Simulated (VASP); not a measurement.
# LiLaO3 (Pm-3m) in VASP: further runs

The runs below take LiLaO3 through single point, with PBEsol.

Program: VASP 6.6.1. These are calculated values, not measurements. Logs are shortened: lines on timing, memory, paths and dates and some standing lists are left out, and cuts for length are marked.

## (1) The cell of the first run

Symmetry: Pm-3m, No. 221, cubic system. Conventional cell: a = 3.691 Å, b = 3.691 Å, c = 3.691 Å, α = 90.00°, β = 90.00°, γ = 90.00°. Li (site symmetry m-3m) has 6 O at 1.85 Å within 2.4 Å. La (site symmetry m-3m) has 12 O at 2.61 Å and 8 Li at 3.20 Å within 3.4 Å. Within 2.4 Å of O (site symmetry 4/mmm) lie 2 Li at 1.85 Å.

## (2) Single point, PBEsol

File INCAR:

```
ALGO = Normal
EDIFF = 1E-7
ENCUT = 520
GGA = PS
ISIF = 2
ISMEAR = -1
LASPH = T
LCHARG = F
LREAL = F
LWAVE = F
NBANDS = 24
NELM = 100
PREC = Accurate
SIGMA = 0.1
```

File KPOINTS:

```
k-points
0
Gamma
  6 6 6
```

File POSCAR:

```
LiLaO3
1.0
    3.6907106173      0.0000000000      0.0000000000
    0.0000000000      3.6907106173      0.0000000000
    0.0000000000      0.0000000000      3.6907106173
Li La O
1 1 3
Direct
    0.5000000000      0.5000000000      0.5000000000
    0.0000000000      0.0000000000      0.0000000000
    0.5000000000      0.5000000000      0.0000000000
    0.5000000000      0.0000000000      0.5000000000
    0.0000000000      0.5000000000      0.5000000000
```

Potentials or basis: VASP PAW PBE potentials, release 64 (Li_sv, La, O).

The run is started by

```bash
cat potpaw_PBE.64/Li_sv/POTCAR potpaw_PBE.64/La/POTCAR potpaw_PBE.64/O/POTCAR > POTCAR
mpirun -np 1 vasp_std > vasp.out
```

OUTCAR:

```text
EDIFF = 1E-7
   ENCUT = 520
   GGA = PS
   ISIF = 2
   ISMEAR = -1
   LASPH = T
   LREAL = F
   NELM = 100
   PREC = Accurate

 ion  position               nearest neighbor table
   1  0.500  0.500  0.500-   3 1.85   4 1.85   5 1.85   3 1.85   4 1.85   5 1.85
   2  0.000  0.000  0.000-   3 2.61   4 2.61   5 2.61   4 2.61   5 2.61   3 2.61   5 2.61   5 2.61
                             3 2.61   4 2.61   4 2.61   3 2.61
   3  0.500  0.500  0.000-   1 1.85   1 1.85   2 2.61   2 2.61   2 2.61   2 2.61
   4  0.500  0.000  0.500-   1 1.85   1 1.85   2 2.61   2 2.61   2 2.61   2 2.61
   5  0.000  0.500  0.500-   1 1.85   1 1.85   2 2.61   2 2.61   2 2.61   2 2.61

  LATTYP: Found a simple cubic cell.
 ALAT       =     3.6907106173

  Lattice vectors:

 A1 = (   3.6907106173,   0.0000000000,   0.0000000000)
 A2 = (   0.0000000000,   3.6907106173,   0.0000000000)
 A3 = (   0.0000000000,   0.0000000000,   3.6907106173)

Analysis of symmetry for initial positions (statically):
=====================================================================
 Subroutine PRICEL returns:
 Original cell was already a primitive cell.

 Routine SETGRP: Setting up the symmetry group for a
 simple cubic supercell.

 Subroutine GETGRP returns: Found 48 space group operations
 (whereof 48 operations were pure point group operations)
 out of a pool of 48 trial point group operations.

The static configuration has the point symmetry O_h .

Analysis of symmetry for dynamics (positions and initial velocities):
=====================================================================
 Subroutine PRICEL returns:
 Original cell was already a primitive cell.

 Routine SETGRP: Setting up the symmetry group for a
 simple cubic supercell.

 Subroutine GETGRP returns: Found 48 space group operations
 (whereof 48 operations were pure point group operations)
 out of a pool of 48 trial point group operations.

The dynamic configuration has the point symmetry O_h .

 Subroutine INISYM returns: Found 48 space group operations
 (whereof 48 operations are pure point group operations),
 and found     1 'primitive' translations

----------------------------------------------------------------------------------------

                                     Primitive cell

  volume of cell :      50.2724

[... 88 lines left out ...]
   NELM   =    100;   NELMIN=  2; NELMDL= -5     # of ELM steps
   EDIFF  = 0.1E-06   stopping-criterion for ELM
   LREAL  =      F    real-space projection
   EDIFFG = 0.1E-05   stopping-criterion for IOM
   NSW    =      0    number of steps for IOM
   IBRION =     -1    ionic relax: 0-MD 1-quasi-New 2-CG
   NFREE  =      0    steps in history (QN), initial steepest desc. (CG)
   ISIF   =      2    stress and relaxation
   ISYM   =      2    0-nonsym 1-usesym 2-fastsym
   POTIM  = 0.5000    time-step for ionic-motion
   TEBEG  =    0.0;   TEEND  =   0.0 temperature during run
   PSTRESS=    0.0 pullay stress
   NELECT =      32.0000    total number of electrons
   NUPDOWN=      -1.0000    fix difference up-down
   EMIN   =  10.00;   EMAX   =-10.00  energy-range for DOS
   EFERMI =   0.00;   METHOD = LEGACY
   ISMEAR =    -1;   SIGMA  =   0.10  broadening in eV -4-tet -1-fermi 0-gaus
   EFERMI_NEDOS =   21; number of points for ismear=-14 and -15
   IALGO  =     38    algorithm
   IMIX   =      4    mixing-type and parameters
     AMIX     =   0.40;   BMIX     =  1.00
     AMIX_MAG =   1.60;   BMIX_MAG =  1.00
  volume/ion in A,a.u.               =      10.05        67.85
  Fermi-wavevector in a.u.,A,eV,Ry     =   1.408256  2.661217 26.982855  1.983184
  Thomas-Fermi vector in A             =   2.530432
   LORBIT       =      0    0 simple, 1 ext, 2 COOP (PROOUT), +10 PAW based schemes
   GGA     = PS    functional components
   LHFCALC =     F    Hartree Fock is set to
   AEXX    =    0.0000 exact exchange contribution
   IVDW    =     0    specifies the selected vdW correction
   LEPSILON=     F    determine dielectric tensor
   LRPA    =     F    only Hartree local field effects (RPA)
 non-spin polarized calculation
  energy-cutoff  :      520.00
  volume of cell :       50.27
 maximum number of plane-waves:      1376
 NGX is ok and might be reduce to    28
   NGX = 13   NGY = 13   NGZ = 13

 number of electron      31.9999979 magnetization

 Free energy of the ion-electron system (eV)
  ---------------------------------------------------
  ext. energy  EPLUGINS =         0.00000000
  ---------------------------------------------------
  free energy    TOTEN  =       -32.88236130 eV

  energy without entropy =      -32.71489361  energy(sigma->0) =      -32.79862746

 E-fermi :   6.3558     XC(G=0): -11.9722

 val. band max:        6.3465639006   @ k =   0.5000   0.3333   0.3333
 cond. band min:       6.3737568769   @ k =   0.5000   0.3333   0.1667
 fundamental gap:      0.0271929763
 Fermi energy:         6.3557748294

 k-point     1 :       0.0000    0.0000    0.0000
  band No.  band energies     occupation
      1     -34.5490      2.00000
      2     -23.4834      2.00000
      3     -10.7769      2.00000
      4      -9.1958      2.00000
      5      -9.1958      2.00000
      6      -7.0251      2.00000
[... 529 lines left out ...]
     23      12.1719      0.00000
     24      12.1719      0.00000

------------------------ aborting loop because EDIFF is reached ----------------------------------------

  FORCE on cell =-STRESS in cart. coord.  units (eV):
  Direction    XX          YY          ZZ          XY          YZ          ZX
  --------------------------------------------------------------------------------------
  -------------------------------------------------------------------------------------
  Total        2.0125954      2.0125954      2.0125954     -0.0000000     -0.0000000      0.0000000
  in kB       64.1412003     64.1412003     64.1412003     -0.0000000     -0.0000000      0.0000000
  external PRESSURE =      64.1412003 kB  Pullay stress =       0.0000000 kB

 VOLUME and BASIS-vectors are now :
 -----------------------------------------------------------------------------
  energy-cutoff  :      520.00
  volume of cell :       50.27
      direct lattice vectors                 reciprocal lattice vectors
     3.690710617  0.000000000  0.000000000     0.270950531  0.000000000  0.000000000
     0.000000000  3.690710617  0.000000000     0.000000000  0.270950531  0.000000000
     0.000000000  0.000000000  3.690710617     0.000000000  0.000000000  0.270950531

 POSITION                                       TOTAL-FORCE (eV/Angst)
 -----------------------------------------------------------------------------------
      1.84536      1.84536      1.84536         0.000000      0.000000      0.000000
      0.00000      0.00000      0.00000         0.000000      0.000000      0.000000
      1.84536      1.84536      0.00000         0.000000      0.000000      0.000000
      1.84536      0.00000      1.84536         0.000000      0.000000      0.000000
      0.00000      1.84536      1.84536         0.000000      0.000000      0.000000
 -----------------------------------------------------------------------------------
    total drift:                                0.000000      0.000000      0.000000

  FREE ENERGIE OF THE ION-ELECTRON SYSTEM (eV)
  ---------------------------------------------------
  free  energy   TOTEN  =       -32.8823613041 eV

  energy  without entropy=      -32.7148936136  energy(sigma->0) =      -32.79862746
```

stdout:

```text
POSCAR found type information on POSCAR LiLaO
 POSCAR found :  3 types and       5 ions
 scaLAPACK will be used
 -----------------------------------------------------------------------------
|                                                                             |
|                                                                             |
|     You enforced a specific xc type in the INCAR file but a different       |
|     I HOPE YOU KNOW WHAT YOU ARE DOING!                                     |
|                                                                             |
 -----------------------------------------------------------------------------

 LDA part: xc-table for (Slater+PW92), standard interpolation
 POSCAR, INCAR and KPOINTS ok, starting setup
 FFT: planning ... GRIDC
 FFT: planning ... GRID_SOFT
 FFT: planning ... GRID
 WAVECAR not read
 entering main loop
```

Wall time 36 s (1 thread of Intel Xeon 6975P-C (Granite Rapids), shared host); peak memory 0.17 GiB.

Results:

```yaml
Free_energy: -32.8824 eV
Band_gap_on_the_k_mesh: zero (band 16 reaches 6.80 eV, above the bottom of band 17 at 5.89 eV)
```

Levels at points of the mesh, in eV from the Fermi level:
```
           k point  band 12  band 13  band 14  band 15  band 16  band 17  band 18  band 19  band 20  band 21
(0.00, 0.00, 0.00)    -1.37    -1.37    -1.37     0.45     0.45     0.45     3.92     3.92     5.40     5.65
(0.50, 0.00, 0.00)    -2.16    -1.33    -1.33    -1.33    -0.46    -0.46     5.01     5.27     5.40     5.49
(0.50, 0.50, 0.00)    -2.52    -2.28    -0.98    -0.98     0.07     0.17     5.04     5.04     5.43     5.43
(0.50, 0.50, 0.50)    -1.77     0.08     0.08     0.08     0.21     0.21     5.21     5.21     5.21     5.57
```

Caveat: the cutoff is under 1.25 times the usual one of these potentials, so pressure, stress and relaxed cells hold a basis-set (Pulay) error; the PAW data sets were made with another functional, which shifts forces and pressure a little; spin-orbit coupling is left out, which moves the levels of the heavy elements.

## (3) Single point, PBEsol

This run uses another cell than the first one, of 10.33 Å³/atom, 1.028 times its volume.

File INCAR:

```
SYSTEM = LiLaO3
ALGO = Normal
EDIFF = 1E-6
ENCUT = 520
GGA = PS
ISIF = 2
ISMEAR = -1
LASPH = .TRUE.
LCHARG = .FALSE.
LREAL = .FALSE.
LWAVE = .FALSE.
NBANDS = 24
NELM = 80
PREC = Accurate
SIGMA = 0.1
```

File KPOINTS:

```
k-points
0
G
  6 6 6
  0 0 0
```

POSCAR, as its differences from that of step 2:

```diff
@@ -2,5 +2,5 @@
 1.0
-    3.6907106173      0.0000000000      0.0000000000
-    0.0000000000      3.6907106173      0.0000000000
-    0.0000000000      0.0000000000      3.6907106173
+    3.7245722391      0.0000000000      0.0000000000
+    0.0000000000      3.7245722391      0.0000000000
+    0.0000000000      0.0000000000      3.7245722391
 Li La O
```

Potentials or basis: VASP PAW PBE potentials, release 64 (Li_sv, La, O).

The run is started by

```bash
cat potpaw_PBE.64/Li_sv/POTCAR potpaw_PBE.64/La/POTCAR potpaw_PBE.64/O/POTCAR > POTCAR
mpirun -np 1 vasp_std > vasp.out
```

Wall time 27 s (1 thread of Intel Xeon 6975P-C (Granite Rapids), shared host); peak memory 0.17 GiB.

It converged, with:

```yaml
Free_energy: -32.9216 eV
Band_gap_on_the_k_mesh: zero (band 16 reaches 6.48 eV, above the bottom of band 17 at 5.62 eV)
```

Levels at points of the mesh, in eV from the Fermi level:
```tsv
k point	band 12	band 13	band 14	band 15	band 16	band 17	band 18	band 19	band 20	band 21
(0.00, 0.00, 0.00)	-1.31	-1.31	-1.31	0.42	0.42	0.42	3.87	3.87	5.25	5.48
(0.50, 0.00, 0.00)	-2.13	-1.30	-1.30	-1.30	-0.44	-0.44	4.88	5.12	5.24	5.33
(0.50, 0.50, 0.00)	-2.43	-2.19	-0.99	-0.99	0.07	0.17	4.91	4.91	5.27	5.28
(0.50, 0.50, 0.50)	-1.81	0.09	0.09	0.09	0.20	0.20	5.06	5.06	5.06	5.40
```

Caveat: the cutoff is under 1.25 times the usual one of these potentials, so pressure, stress and relaxed cells hold a basis-set (Pulay) error; the PAW data sets were made with another functional, which shifts forces and pressure a little; spin-orbit coupling is left out, which moves the levels of the heavy elements.

## (4) Single point, PBEsol

This run uses another cell than the first one, of 10.61 Å³/atom, 1.056 times its volume.

File INCAR:

```
SYSTEM = LiLaO3
PREC = Accurate
ENCUT = 520
EDIFF = 1E-7
ISMEAR = -1
SIGMA = 0.1
LREAL = .FALSE.
LASPH = .TRUE.
NELM = 80
ALGO = Normal
ISIF = 2
LWAVE = .FALSE.
LCHARG = .FALSE.
GGA = PS
NBANDS = 24
```

File KPOINTS:

```
regular mesh
0
G
  6 6 6
  0 0 0
```

POSCAR, as its differences from that of step 3:

```diff
@@ -2,5 +2,5 @@
 1.0
-    3.7245722391      0.0000000000      0.0000000000
-    0.0000000000      3.7245722391      0.0000000000
-    0.0000000000      0.0000000000      3.7245722391
+    3.7578291081      0.0000000000      0.0000000000
+    0.0000000000      3.7578291081      0.0000000000
+    0.0000000000      0.0000000000      3.7578291081
 Li La O
```

The run is started by

```bash
cat potpaw_PBE.64/Li_sv/POTCAR potpaw_PBE.64/La/POTCAR potpaw_PBE.64/O/POTCAR > POTCAR
mpirun -np 1 vasp_std > vasp.out
```

Run time: 32 s. Hardware: 1 thread of Intel Xeon 6975P-C (Granite Rapids), shared host; peak memory 0.18 GiB.

The run converged. Its results:

* Free energy: -32.9256 eV
* Band gap on the k mesh: zero (band 16 reaches 6.17 eV, above the bottom of band 17 at 5.36 eV)

Levels at points of the mesh, in eV from the Fermi level:
| k point | band 13 | band 14 | band 15 | band 16 | band 17 | band 18 | band 19 | band 20 |
| --- | --- | --- | --- | --- | --- | --- | --- | --- |
| (0.00, 0.00, 0.00) | -1.25 | -1.25 | 0.39 | 0.39 | 0.39 | 3.83 | 3.83 | 5.09 |
| (0.50, 0.00, 0.00) | -1.27 | -1.27 | -1.27 | -0.42 | -0.42 | 4.75 | 4.98 | 5.08 |
| (0.50, 0.50, 0.00) | -2.10 | -1.00 | -1.00 | 0.08 | 0.17 | 4.78 | 4.78 | 5.12 |
| (0.50, 0.50, 0.50) | 0.10 | 0.10 | 0.10 | 0.20 | 0.20 | 4.92 | 4.92 | 4.92 |

Caveat: the cutoff is under 1.25 times the usual one of these potentials, so pressure, stress and relaxed cells hold a basis-set (Pulay) error; the PAW data sets were made with another functional, which shifts forces and pressure a little; spin-orbit coupling is left out, which moves the levels of the heavy elements.

## (5) Single point, PBEsol

This run uses another cell than the first one, of 10.89 Å³/atom, 1.083 times its volume.

File INCAR:

```
  PREC = Accurate
  ENCUT = 520
  EDIFF = 1E-6
  ISMEAR = -1
  SIGMA = 0.1
  LREAL = F
  LASPH = T
  NELM = 60
  ALGO = Normal
  ISIF = 2
  LWAVE = F
  LCHARG = F
  GGA = PS
  NBANDS = 24
```

File KPOINTS:

```
Automatic mesh
0
Gamma
  6 6 6
```

POSCAR, as its differences from that of step 4:

```diff
@@ -2,5 +2,5 @@
 1.0
-    3.7578291081      0.0000000000      0.0000000000
-    0.0000000000      3.7578291081      0.0000000000
-    0.0000000000      0.0000000000      3.7578291081
+    3.7905075232      0.0000000000      0.0000000000
+    0.0000000000      3.7905075232      0.0000000000
+    0.0000000000      0.0000000000      3.7905075232
 Li La O
```

Potentials or basis: VASP PAW PBE potentials, release 64 (Li_sv, La, O).

The run is started by

```bash
cat potpaw_PBE.64/Li_sv/POTCAR potpaw_PBE.64/La/POTCAR potpaw_PBE.64/O/POTCAR > POTCAR
mpirun -np 1 vasp_std > vasp.out
```

OUTCAR:

```text
PREC = Accurate
   ENCUT = 520
   EDIFF = 1E-6
   ISMEAR = -1
   LREAL = F
   LASPH = T
   NELM = 60
   ISIF = 2
   GGA = PS

 ion  position               nearest neighbor table
   1  0.500  0.500  0.500-   3 1.90   4 1.90   5 1.90   3 1.90   4 1.90   5 1.90
   2  0.000  0.000  0.000-   3 2.68   4 2.68   5 2.68   4 2.68   5 2.68   3 2.68   5 2.68   5 2.68
                             3 2.68   4 2.68   4 2.68   3 2.68
   3  0.500  0.500  0.000-   1 1.90   1 1.90   2 2.68   2 2.68   2 2.68   2 2.68
[... 738 lines left out ...]
  -------------------------------------------------------------------------------------
  Total       -1.6661385     -1.6661385     -1.6661385     -0.0000000      0.0000000     -0.0000000
  in kB      -49.0150656    -49.0150656    -49.0150656     -0.0000000      0.0000000     -0.0000000
  external PRESSURE =     -49.0150656 kB  Pullay stress =       0.0000000 kB

 VOLUME and BASIS-vectors are now :
 -----------------------------------------------------------------------------
  energy-cutoff  :      520.00
  volume of cell :       54.46
      direct lattice vectors                 reciprocal lattice vectors
     3.790507523  0.000000000  0.000000000     0.263816915  0.000000000  0.000000000
     0.000000000  3.790507523  0.000000000     0.000000000  0.263816915  0.000000000
     0.000000000  0.000000000  3.790507523     0.000000000  0.000000000  0.263816915

 POSITION                                       TOTAL-FORCE (eV/Angst)
 -----------------------------------------------------------------------------------
      1.89525      1.89525      1.89525         0.000000      0.000000      0.000000
      0.00000      0.00000      0.00000         0.000000      0.000000      0.000000
      1.89525      1.89525      0.00000         0.000000      0.000000      0.000000
      1.89525      0.00000      1.89525         0.000000      0.000000      0.000000
      0.00000      1.89525      1.89525         0.000000      0.000000      0.000000
 -----------------------------------------------------------------------------------
    total drift:                                0.000000      0.000000      0.000000

  FREE ENERGIE OF THE ION-ELECTRON SYSTEM (eV)
  ---------------------------------------------------
  free  energy   TOTEN  =       -32.8991219546 eV

  energy  without entropy=      -32.7122880960  energy(sigma->0) =      -32.80570503
```

OSZICAR:

```text
N       E                     dE             d eps       ncg     rms          rms(c)
DAV:   1     0.273074245447E+03    0.27307E+03   -0.13863E+04  1128   0.202E+03
DAV:   2     0.813312602793E+01   -0.26494E+03   -0.21854E+03  1120   0.355E+02
DAV:   3    -0.307860681242E+02   -0.38919E+02   -0.37552E+02  1432   0.142E+02
DAV:   4    -0.345915339487E+02   -0.38055E+01   -0.37149E+01  1648   0.360E+01
DAV:   5    -0.347711083826E+02   -0.17957E+00   -0.17900E+00  1264   0.681E+00    0.746E+00
DAV:   6    -0.329233491040E+02    0.18478E+01   -0.98717E+00  1424   0.180E+01    0.329E+00
DAV:   7    -0.329159270973E+02    0.74220E-02   -0.65973E-01  1448   0.541E+00    0.177E+00
DAV:   8    -0.328979909363E+02    0.17936E-01   -0.64762E-02  1240   0.198E+00    0.389E-01
DAV:   9    -0.328985838431E+02   -0.59291E-03   -0.11999E-02  1680   0.711E-01    0.122E-01
DAV:  10    -0.328989271133E+02   -0.34327E-03   -0.10277E-03  1512   0.251E-01    0.607E-02
DAV:  11    -0.328990896915E+02   -0.16258E-03   -0.50912E-04  1680   0.127E-01    0.342E-02
DAV:  12    -0.328991182637E+02   -0.28572E-04   -0.18261E-04  1512   0.875E-02    0.930E-03
DAV:  13    -0.328991205734E+02   -0.23097E-05   -0.14341E-05  1608   0.259E-02    0.902E-03
DAV:  14    -0.328991219036E+02   -0.13302E-05   -0.12251E-05  1144   0.219E-02    0.183E-03
DAV:  15    -0.328991219546E+02   -0.50994E-07   -0.21310E-06   960   0.864E-03
   1 F= -.32899122E+02 E0= -.32805705E+02  d E =-.186834E+00
```

It took 28 s on 1 thread of Intel Xeon 6975P-C (Granite Rapids), shared host; peak memory 0.18 GiB.

Results:

```yaml
Free_energy: -32.8991 eV
Band_gap_on_the_k_mesh: zero (band 16 reaches 5.88 eV, above the bottom of band 17 at 5.11 eV)
```

Caveat: the cutoff is under 1.25 times the usual one of these potentials, so pressure, stress and relaxed cells hold a basis-set (Pulay) error; the PAW data sets were made with another functional, which shifts forces and pressure a little; spin-orbit coupling is left out, which moves the levels of the heavy elements.

(Continued in part 2 of 2.)
